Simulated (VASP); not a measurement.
# TiHg (P4/mmm) in VASP: single point with r2SCAN

Aim: the single point of TiHg with r2SCAN.

Everything below comes from runs of VASP 6.6.1. Logs are shortened: lines on timing, memory, paths and dates and some standing lists are left out, and cuts for length are marked.

### Step 1. The cell of the first run

It takes space group P4/mmm (No. 123, tetragonal). Conventional cell: a = 3.046 Å, b = 3.046 Å, c = 4.184 Å, α = 90.00°, β = 90.00°, γ = 90.00°. Within 4.0 Å of Ti (site symmetry 4/mmm) lie 8 Hg at 3.00 Å and 4 Ti at 3.05 Å. Within 4.0 Å of Hg (site symmetry 4/mmm) lie 8 Ti at 3.00 Å and 4 Hg at 3.05 Å.

### Step 2. Single point, r2SCAN (volume scaled by 1.06, then relaxed in part)

Contents of POSCAR:

```
TiHg
1.0
    3.0455095993      0.0000000000      0.0000000000
    0.0000000000      3.0455095993      0.0000000000
    0.0000000000      0.0000000000      4.1835341786
Ti Hg
1 1
Direct
    0.5000000000      0.5000000000      0.5000000000
    0.0000000000      0.0000000000      0.0000000000
```

Contents of INCAR.step1:

```
SYSTEM = TiHg
PREC     = Accurate       ! precision mode
ENCUT    = 520            ! plane-wave cutoff, eV
ISMEAR   = 0              ! smearing method
SIGMA    = 0.1            ! smearing width, eV
LREAL    = .FALSE.        ! projectors in reciprocal space
LASPH    = .TRUE.         ! aspherical terms in the spheres
NELM     = 100            ! most SCF steps
NBANDS   = 19             ! bands
GGA      = PE             ! functional
ALGO     = Normal         ! electronic algorithm
EDIFF    = 1E-4           ! SCF threshold, eV
LWAVE    = .TRUE.         ! write WAVECAR
LCHARG   = .FALSE.        ! write CHGCAR
```

Contents of INCAR.step2:

```
SYSTEM = TiHg
PREC     = Accurate       ! precision mode
ENCUT    = 520            ! plane-wave cutoff, eV
EDIFF    = 1E-6           ! SCF threshold, eV
ISMEAR   = 0              ! smearing method
SIGMA    = 0.1            ! smearing width, eV
LREAL    = .FALSE.        ! projectors in reciprocal space
LASPH    = .TRUE.         ! aspherical terms in the spheres
NELM     = 100            ! most SCF steps
ALGO     = Normal         ! electronic algorithm
ISIF     = 2              ! what is computed and relaxed
LWAVE    = .FALSE.        ! write WAVECAR
LCHARG   = .FALSE.        ! write CHGCAR
METAGGA  = R2SCAN         ! meta-GGA
LMIXTAU  = .TRUE.       
NBANDS   = 19             ! bands
ISTART   = 1
```

Contents of KPOINTS:

```
Automatic mesh
0
G
  14 14 10
  0 0 0
```

Potentials or basis: VASP PAW PBE potentials, release 64 (Ti_sv, Hg).

Launch:

```
cat potpaw_PBE.64/Ti_sv/POTCAR potpaw_PBE.64/Hg/POTCAR > POTCAR
cp INCAR.step1 INCAR
mpirun -np 1 vasp_std > vasp.out
cp INCAR.step2 INCAR
mpirun -np 1 vasp_std > vasp.out
```

OUTCAR:

```text
SYSTEM = TiHg
   PREC = Accurate
   ENCUT = 520
   EDIFF = 1E-6
   ISMEAR = 0
   LREAL = .FALSE.
   LASPH = .TRUE.
   NELM = 100
   ISIF = 2
   METAGGA = R2SCAN
   ISTART = 1

 ion  position               nearest neighbor table
   1  0.500  0.500  0.500-   2 3.00   2 3.00   2 3.00   2 3.00   2 3.00   2 3.00   2 3.00   2 3.00

   2  0.000  0.000  0.000-   1 3.00   1 3.00   1 3.00   1 3.00   1 3.00   1 3.00   1 3.00   1 3.00

  LATTYP: Found a simple tetragonal cell.
 ALAT       =     3.0455095993
 C/A-ratio  =     1.3736729576

  Lattice vectors:

 A1 = (   3.0455095993,   0.0000000000,   0.0000000000)
 A2 = (   0.0000000000,   3.0455095993,   0.0000000000)
 A3 = (   0.0000000000,   0.0000000000,   4.1835341786)

Analysis of symmetry for initial positions (statically):
=====================================================================
 Subroutine PRICEL returns:
 Original cell was already a primitive cell.

 Routine SETGRP: Setting up the symmetry group for a
 simple tetragonal supercell.

 Subroutine GETGRP returns: Found 16 space group operations
 (whereof 16 operations were pure point group operations)
 out of a pool of 16 trial point group operations.

The static configuration has the point symmetry D_4h.

Analysis of symmetry for dynamics (positions and initial velocities):
=====================================================================
 Subroutine PRICEL returns:
 Original cell was already a primitive cell.

 Routine SETGRP: Setting up the symmetry group for a
 simple tetragonal supercell.

 Subroutine GETGRP returns: Found 16 space group operations
 (whereof 16 operations were pure point group operations)
 out of a pool of 16 trial point group operations.

The dynamic configuration has the point symmetry D_4h.

 Subroutine INISYM returns: Found 16 space group operations
 (whereof 16 operations are pure point group operations),
 and found     1 'primitive' translations

----------------------------------------------------------------------------------------

                                     Primitive cell

  volume of cell :      38.8028

  direct lattice vectors                    reciprocal lattice vectors
     3.045509599  0.000000000  0.000000000     0.328352273  0.000000000  0.000000000
     0.000000000  3.045509599  0.000000000     0.000000000  0.328352273  0.000000000
     0.000000000  0.000000000  4.183534179     0.000000000  0.000000000  0.239032349

  length of vectors
     3.045509599  3.045509599  4.183534179     0.328352273  0.328352273  0.239032349
[... 73 lines left out ...]
   ISTART =      1    job   : 0-new  1-cont  2-samecut
   ICHARG =      0    charge: 1-file 2-atom 10-const
   ISPIN  =      1    spin polarized calculation?
   LNONCOLLINEAR =      F non collinear calculations
   LSORBIT =      F    spin-orbit coupling
   LASPH  =      T    aspherical Exc in radial PAW
   ENCUT  =  520.0 eV  38.22 Ry    6.18 a.u.   5.66  5.66  7.78*2*pi/ulx,y,z
   NELM   =    100;   NELMIN=  2; NELMDL=  0     # of ELM steps
   EDIFF  = 0.1E-05   stopping-criterion for ELM
   LREAL  =      F    real-space projection
[... 7 lines left out ...]
   TEBEG  =    0.0;   TEEND  =   0.0 temperature during run
   PSTRESS=    0.0 pullay stress
   NELECT =      24.0000    total number of electrons
   NUPDOWN=      -1.0000    fix difference up-down
   EMIN   =  10.00;   EMAX   =-10.00  energy-range for DOS
   EFERMI =   0.00;   METHOD = LEGACY
   ISMEAR =     0;   SIGMA  =   0.10  broadening in eV -4-tet -1-fermi 0-gaus
   EFERMI_NEDOS =   21; number of points for ismear=-14 and -15
   IALGO  =     38    algorithm
   IMIX   =      4    mixing-type and parameters
     AMIX     =   0.40;   BMIX     =  1.00
     AMIX_MAG =   1.60;   BMIX_MAG =  1.00
  volume/ion in A,a.u.               =      19.40       130.93
  Fermi-wavevector in a.u.,A,eV,Ry     =   1.394839  2.635864 26.471175  1.945576
  Thomas-Fermi vector in A             =   2.518349
   LORBIT       =      0    0 simple, 1 ext, 2 COOP (PROOUT), +10 PAW based schemes
   METAGGA = R2SCAN    functional components
   LHFCALC =     F    Hartree Fock is set to
   AEXX    =    0.0000 exact exchange contribution
   IVDW    =     0    specifies the selected vdW correction
   LEPSILON=     F    determine dielectric tensor
   LRPA    =     F    only Hartree local field effects (RPA)
 non-spin polarized calculation
 Gauss-broadening in eV      SIGMA  =   0.10
  energy-cutoff  :      520.00
  volume of cell :       38.80
 maximum number of plane-waves:      1062
 NGX is ok and might be reduce to    24
   NGX = 11   NGY = 11   NGZ = 15

 number of electron      24.0000002 magnetization

 Free energy of the ion-electron system (eV)
  ---------------------------------------------------
  ext. energy  EPLUGINS =         0.00000000
  ---------------------------------------------------
  free energy    TOTEN  =       -62.38090571 eV

  energy without entropy =      -62.36937092  energy(sigma->0) =      -62.37513831

 E-fermi :   5.8364     XC(G=0): -12.4024

 val. band max:        5.8314275111   @ k =   0.4286   0.4286   0.0000
 cond. band min:       5.8395104412   @ k =   0.3571   0.0714   0.5000
 fundamental gap:      0.0080829301
 Fermi energy:         5.8364286339

 k-point     1 :       0.0000    0.0000    0.0000
  band No.  band energies     occupation
      1     -53.7521      2.00000
      2     -29.1416      2.00000
      3     -28.7355      2.00000
      4     -28.7355      2.00000
      5      -3.6364      2.00000
      6      -2.9069      2.00000
[... 505 lines left out ...]
      6      -2.1277      2.00000
[... 11 lines left out ...]
     18      12.7565      0.00000
     19      14.6618      0.00000

 [... further k-points ...]

------------------------ aborting loop because EDIFF is reached ----------------------------------------

  FORCE on cell =-STRESS in cart. coord.  units (eV):
  Direction    XX          YY          ZZ          XY          YZ          ZX
  --------------------------------------------------------------------------------------
  -------------------------------------------------------------------------------------
  Total       -1.3145086     -1.3145086     -1.3604712      0.0000000      0.0000000      0.0000000
  in kB      -54.2763628    -54.2763628    -56.1741700      0.0000000      0.0000000      0.0000000
  external PRESSURE =     -54.9089652 kB  Pullay stress =       0.0000000 kB

 VOLUME and BASIS-vectors are now :
 -----------------------------------------------------------------------------
  energy-cutoff  :      520.00
  volume of cell :       38.80
      direct lattice vectors                 reciprocal lattice vectors
     3.045509599  0.000000000  0.000000000     0.328352273  0.000000000  0.000000000
     0.000000000  3.045509599  0.000000000     0.000000000  0.328352273  0.000000000
     0.000000000  0.000000000  4.183534179     0.000000000  0.000000000  0.239032349

 POSITION                                       TOTAL-FORCE (eV/Angst)
 -----------------------------------------------------------------------------------
      1.52275      1.52275      2.09177         0.000000      0.000000      0.000000
      0.00000      0.00000      0.00000         0.000000      0.000000      0.000000
 -----------------------------------------------------------------------------------
    total drift:                                0.000000      0.000000     -0.000000

  FREE ENERGIE OF THE ION-ELECTRON SYSTEM (eV)
  ---------------------------------------------------
  free  energy   TOTEN  =       -62.3809057063 eV

  energy  without entropy=      -62.3693709168  energy(sigma->0) =      -62.37513831
```

OUTCAR.step1:

```text
SYSTEM = TiHg
   PREC = Accurate
   ENCUT = 520
   ISMEAR = 0
   LREAL = .FALSE.
   LASPH = .TRUE.
[... 752 lines left out ...]
      1.52275      1.52275      2.09177         0.000000      0.000000      0.000000
      0.00000      0.00000      0.00000         0.000000      0.000000      0.000000
 -----------------------------------------------------------------------------------
    total drift:                                0.000000      0.000000     -0.000000

  FREE ENERGIE OF THE ION-ELECTRON SYSTEM (eV)
  ---------------------------------------------------
  free  energy   TOTEN  =        -8.0210027830 eV

  energy  without entropy=       -8.0070153146  energy(sigma->0) =       -8.01400905
```

Wall time 7.9 min (1 thread of AMD EPYC 7R43 (Zen 3), shared host); peak memory 0.25 GiB.

What came out:

```yaml
Free_energy: -62.3809 eV
Pressure: -5.5 GPa
Band_gap_on_the_k_mesh: zero (band 12 reaches 6.53 eV, above the bottom of band 13 at 5.50 eV)
```

Stress tensor (GPa, compression positive):
```
-5.43  0.00  0.00
 0.00 -5.43  0.00
 0.00  0.00 -5.62
```

Levels at points of the mesh, in eV from the Fermi level:
| k point | band 10 | band 11 | band 12 | band 13 | band 14 | band 15 |
| --- | --- | --- | --- | --- | --- | --- |
| (0.00, 0.00, 0.00) | -6.79 | -0.53 | -0.35 | 0.87 | 1.94 | 1.94 |
| (0.50, 0.00, 0.00) | -3.72 | -3.66 | -1.05 | -0.32 | 1.46 | 1.80 |
| (0.50, 0.50, 0.00) | -2.11 | 0.30 | 0.30 | 1.10 | 1.10 | 1.48 |
| (0.00, 0.00, 0.50) | -6.74 | -4.84 | -0.76 | 0.77 | 1.32 | 1.32 |
| (0.50, 0.00, 0.50) | -3.74 | -1.70 | -0.96 | -0.34 | 1.84 | 1.93 |
| (0.50, 0.50, 0.50) | -1.88 | -1.57 | -1.57 | 1.12 | 1.67 | 3.08 |

Caveat: the PAW data sets were made with another functional, which shifts forces and pressure a little; spin-orbit coupling is left out, which moves the levels of the heavy elements.
